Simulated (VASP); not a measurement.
# BaSn5 (P6/mmm) in VASP: single point with PBEsol

Aim: the single point of BaSn5 with PBEsol.

Program: VASP 6.6.1. These are calculated values, not measurements. Logs are shortened: lines on timing, memory, paths and dates and some standing lists are left out, and cuts for length are marked.

## Step 1: The cell of the first run

The structure is hexagonal, space group P6/mmm (No. 191). Conventional cell: a = 5.322 Å, b = 5.322 Å, c = 7.084 Å, α = 90.00°, β = 90.00°, γ = 120.00°. Ba (site symmetry 6/mmm) has 14 Sn at 3.54 to 3.69 Å within 4.7 Å. Sn (site symmetry 3m) has 7 Sn at 2.99 to 3.42 Å and 3 Ba at 3.69 Å within 3.9 Å. Sn (site symmetry 6/mmm) has 12 Sn at 3.42 Å and 2 Ba at 3.54 Å within 4.5 Å.

## Step 2: Single point, PBEsol

The input, INCAR:

```
SYSTEM = BaSn5
PREC     = Accurate       ! precision mode
ENCUT    = 520            ! plane-wave cutoff, eV
EDIFF    = 1E-6           ! SCF threshold, eV
ISMEAR   = 1              ! smearing method
SIGMA    = 0.3            ! smearing width, eV
LREAL    = .FALSE.        ! projectors in reciprocal space
LASPH    = .TRUE.         ! aspherical terms in the spheres
NELM     = 60             ! most SCF steps
ALGO     = Normal         ! electronic algorithm
ISIF     = 2              ! what is computed and relaxed
LWAVE    = .FALSE.        ! write WAVECAR
LCHARG   = .FALSE.        ! write CHGCAR
GGA      = PS             ! functional
NBANDS   = 49             ! bands
```

The input, KPOINTS:

```
regular mesh
0
G
  7 7 5
  0 0 0
```

The input, POSCAR:

```
BaSn5
1.0
    5.3219685653      0.0000000000      0.0000000000
   -2.6609842826      4.6089599757      0.0000000000
    0.0000000000      0.0000000000      7.0838308926
Ba Sn
1 5
Direct
    0.0000000000      0.0000000000      0.5000000000
    0.6666666667      0.3333333333      0.7886489806
    0.0000000000      0.0000000000      0.0000000000
    0.6666666667      0.3333333333      0.2113510194
    0.3333333333      0.6666666667      0.2113510194
    0.3333333333      0.6666666667      0.7886489806
```

Potentials or basis: VASP PAW PBE potentials, release 64 (Ba_sv, Sn_d).

On the command line:

```bash
$ cat potpaw_PBE.64/Ba_sv/POTCAR potpaw_PBE.64/Sn_d/POTCAR > POTCAR
$ mpirun -np 1 vasp_std > vasp.out
```

OUTCAR:

```text
SYSTEM = BaSn5
   PREC = Accurate
   ENCUT = 520
   EDIFF = 1E-6
   ISMEAR = 1
   LREAL = .FALSE.
   LASPH = .TRUE.
   NELM = 60
   ISIF = 2
   GGA = PS

 ion  position               nearest neighbor table
   1  0.000  0.000  0.500-   3 3.54   3 3.54   4 3.69   5 3.69   6 3.69   2 3.69   5 3.69   6 3.69
                             2 3.69   4 3.69   2 3.69   4 3.69   5 3.69   6 3.69
   2  0.667  0.333  0.789-   4 2.99   6 3.07   6 3.07   6 3.07   3 3.42   3 3.42   3 3.42   1 3.69
                             1 3.69   1 3.69
   3  0.000  0.000  0.000-   2 3.42   4 3.42   5 3.42   6 3.42   5 3.42   6 3.42   2 3.42   4 3.42
                             2 3.42   4 3.42   5 3.42   6 3.42   1 3.54   1 3.54
   4  0.667  0.333  0.211-   2 2.99   5 3.07   5 3.07   5 3.07   3 3.42   3 3.42   3 3.42   1 3.69
                             1 3.69   1 3.69
   5  0.333  0.667  0.211-   6 2.99   4 3.07   4 3.07   4 3.07   3 3.42   3 3.42   3 3.42   1 3.69
                             1 3.69   1 3.69
   6  0.333  0.667  0.789-   5 2.99   2 3.07   2 3.07   2 3.07   3 3.42   3 3.42   3 3.42   1 3.69
                             1 3.69   1 3.69

  LATTYP: Found a hexagonal cell.
 ALAT       =     5.3219685653
 C/A-ratio  =     1.3310546287

  Lattice vectors:

 A1 = (   5.3219685653,   0.0000000000,   0.0000000000)
 A2 = (  -2.6609842826,   4.6089599757,   0.0000000000)
 A3 = (   0.0000000000,   0.0000000000,   7.0838308926)

Analysis of symmetry for initial positions (statically):
=====================================================================
 Subroutine PRICEL returns:
 Original cell was already a primitive cell.

 Routine SETGRP: Setting up the symmetry group for a
 hexagonal supercell.

 Subroutine GETGRP returns: Found 24 space group operations
 (whereof 24 operations were pure point group operations)
 out of a pool of 24 trial point group operations.

The static configuration has the point symmetry D_6h.

Analysis of symmetry for dynamics (positions and initial velocities):
=====================================================================
 Subroutine PRICEL returns:
 Original cell was already a primitive cell.

 Routine SETGRP: Setting up the symmetry group for a
 hexagonal supercell.

 Subroutine GETGRP returns: Found 24 space group operations
 (whereof 24 operations were pure point group operations)
 out of a pool of 24 trial point group operations.

The dynamic configuration has the point symmetry D_6h.

[... 107 lines left out ...]
   EDIFFG = 0.1E-04   stopping-criterion for IOM
   NSW    =      0    number of steps for IOM
   IBRION =     -1    ionic relax: 0-MD 1-quasi-New 2-CG
   NFREE  =      0    steps in history (QN), initial steepest desc. (CG)
   ISIF   =      2    stress and relaxation
   ISYM   =      2    0-nonsym 1-usesym 2-fastsym
   POTIM  = 0.5000    time-step for ionic-motion
   TEBEG  =    0.0;   TEEND  =   0.0 temperature during run
   PSTRESS=    0.0 pullay stress
   NELECT =      80.0000    total number of electrons
   NUPDOWN=      -1.0000    fix difference up-down
   EMIN   =  10.00;   EMAX   =-10.00  energy-range for DOS
   EFERMI =   0.00;   METHOD = LEGACY
   ISMEAR =     1;   SIGMA  =   0.30  broadening in eV -4-tet -1-fermi 0-gaus
   EFERMI_NEDOS =   21; number of points for ismear=-14 and -15
   IALGO  =     38    algorithm
   IMIX   =      4    mixing-type and parameters
     AMIX     =   0.40;   BMIX     =  1.00
     AMIX_MAG =   1.60;   BMIX_MAG =  1.00
  volume/ion in A,a.u.               =      28.96       195.43
  Fermi-wavevector in a.u.,A,eV,Ry     =   1.264126  2.388852 21.742307  1.598014
  Thomas-Fermi vector in A             =   2.397447
   LORBIT       =      0    0 simple, 1 ext, 2 COOP (PROOUT), +10 PAW based schemes
   GGA     = PS    functional components
   LHFCALC =     F    Hartree Fock is set to
   AEXX    =    0.0000 exact exchange contribution
   IVDW    =     0    specifies the selected vdW correction
   LEPSILON=     F    determine dielectric tensor
   LRPA    =     F    only Hartree local field effects (RPA)
 non-spin polarized calculation
 Methfessel and Paxton  Order N= 1 SIGMA  =   0.30
  energy-cutoff  :      520.00
  volume of cell :      173.76
 maximum number of plane-waves:      4695
 NGX is ok and might be reduce to    40
   NGX = 19   NGY = 19   NGZ = 27

 number of electron      79.9999994 magnetization

 Free energy of the ion-electron system (eV)
  ---------------------------------------------------
  ext. energy  EPLUGINS =         0.00000000
  ---------------------------------------------------
  free energy    TOTEN  =       -25.52314125 eV

  energy without entropy =      -25.54048442  energy(sigma->0) =      -25.52892231

 E-fermi :   6.9746     XC(G=0): -10.1951

 val. band max:        6.9661273706   @ k =   0.4286   0.1429   0.2000
 cond. band min:       6.9972277107   @ k =   0.2857   0.0000   0.0000
 fundamental gap:      0.0311003401
 Fermi energy:         6.9745980839

 k-point     1 :       0.0000    0.0000    0.0000
  band No.  band energies     occupation
      1     -21.0562      2.00000
      2     -14.4981      2.00000
      3     -14.4726      2.00000
      4     -14.4726      2.00000
      5     -14.3992      2.00000
      6     -14.3992      2.00000
[... 1237 lines left out ...]
     48      11.3694     -0.00000
     49      11.7295     -0.00000

------------------------ aborting loop because EDIFF is reached ----------------------------------------

  FORCE on cell =-STRESS in cart. coord.  units (eV):
  Direction    XX          YY          ZZ          XY          YZ          ZX
  --------------------------------------------------------------------------------------
  -------------------------------------------------------------------------------------
  Total        0.2170817      0.2170817      0.2752187      0.0000000      0.0000000      0.0000000
  in kB        2.0016602      2.0016602      2.5377278      0.0000000      0.0000000      0.0000000
  external PRESSURE =       2.1803494 kB  Pullay stress =       0.0000000 kB

 VOLUME and BASIS-vectors are now :
 -----------------------------------------------------------------------------
  energy-cutoff  :      520.00
  volume of cell :      173.76
      direct lattice vectors                 reciprocal lattice vectors
     5.321968565  0.000000000  0.000000000     0.187900396  0.108484344  0.000000000
    -2.660984283  4.608959976  0.000000000     0.000000000  0.216968688  0.000000000
     0.000000000  0.000000000  7.083830893     0.000000000  0.000000000  0.141166555

 POSITION                                       TOTAL-FORCE (eV/Angst)
 -----------------------------------------------------------------------------------
      0.00000      0.00000      3.54192         0.000000      0.000000     -0.000000
      2.66098      1.53632      5.58666        -0.000000      0.000000      0.017940
      0.00000      0.00000      0.00000         0.000000      0.000000     -0.000000
      2.66098      1.53632      1.49717        -0.000000      0.000000     -0.017940
     -0.00000      3.07264      1.49717         0.000000      0.000000     -0.017940
     -0.00000      3.07264      5.58666         0.000000      0.000000      0.017940
 -----------------------------------------------------------------------------------
    total drift:                                0.000000     -0.000000     -0.000000

  FREE ENERGIE OF THE ION-ELECTRON SYSTEM (eV)
  ---------------------------------------------------
  free  energy   TOTEN  =       -25.5231412510 eV

  energy  without entropy=      -25.5404844175  energy(sigma->0) =      -25.52892231
```

stdout:

```text
POSCAR found type information on POSCAR BaSn
 POSCAR found :  2 types and       6 ions
 scaLAPACK will be used
 -----------------------------------------------------------------------------
|                                                                             |
|                                                                             |
|     You enforced a specific xc type in the INCAR file but a different       |
|     I HOPE YOU KNOW WHAT YOU ARE DOING!                                     |
|                                                                             |
 -----------------------------------------------------------------------------

 LDA part: xc-table for (Slater+PW92), standard interpolation
 POSCAR, INCAR and KPOINTS ok, starting setup
 FFT: planning ... GRIDC
 FFT: planning ... GRID_SOFT
 FFT: planning ... GRID
 WAVECAR not read
 entering main loop
```

Wall time 6.5 min (1 thread of AMD EPYC 7R13, shared host); peak memory 0.34 GiB.

What came out:

```yaml
Free_energy: -25.5231 eV
Pressure: 0.2 GPa
Largest_force: 0.018 eV/Å
Band_gap_on_the_k_mesh: zero (band 40 reaches 7.60 eV, above the bottom of band 41 at 5.31 eV)
```

Forces on the atoms (eV/Å):
```
Ba   0.000  0.000  0.000
Sn   0.000  0.000  0.018
Sn   0.000  0.000  0.000
Sn   0.000  0.000 -0.018
Sn   0.000  0.000 -0.018
Sn   0.000  0.000  0.018
```

Caveat: the PAW data sets were made with another functional, which shifts forces and pressure a little; spin-orbit coupling is left out, which moves the levels of the heavy elements.
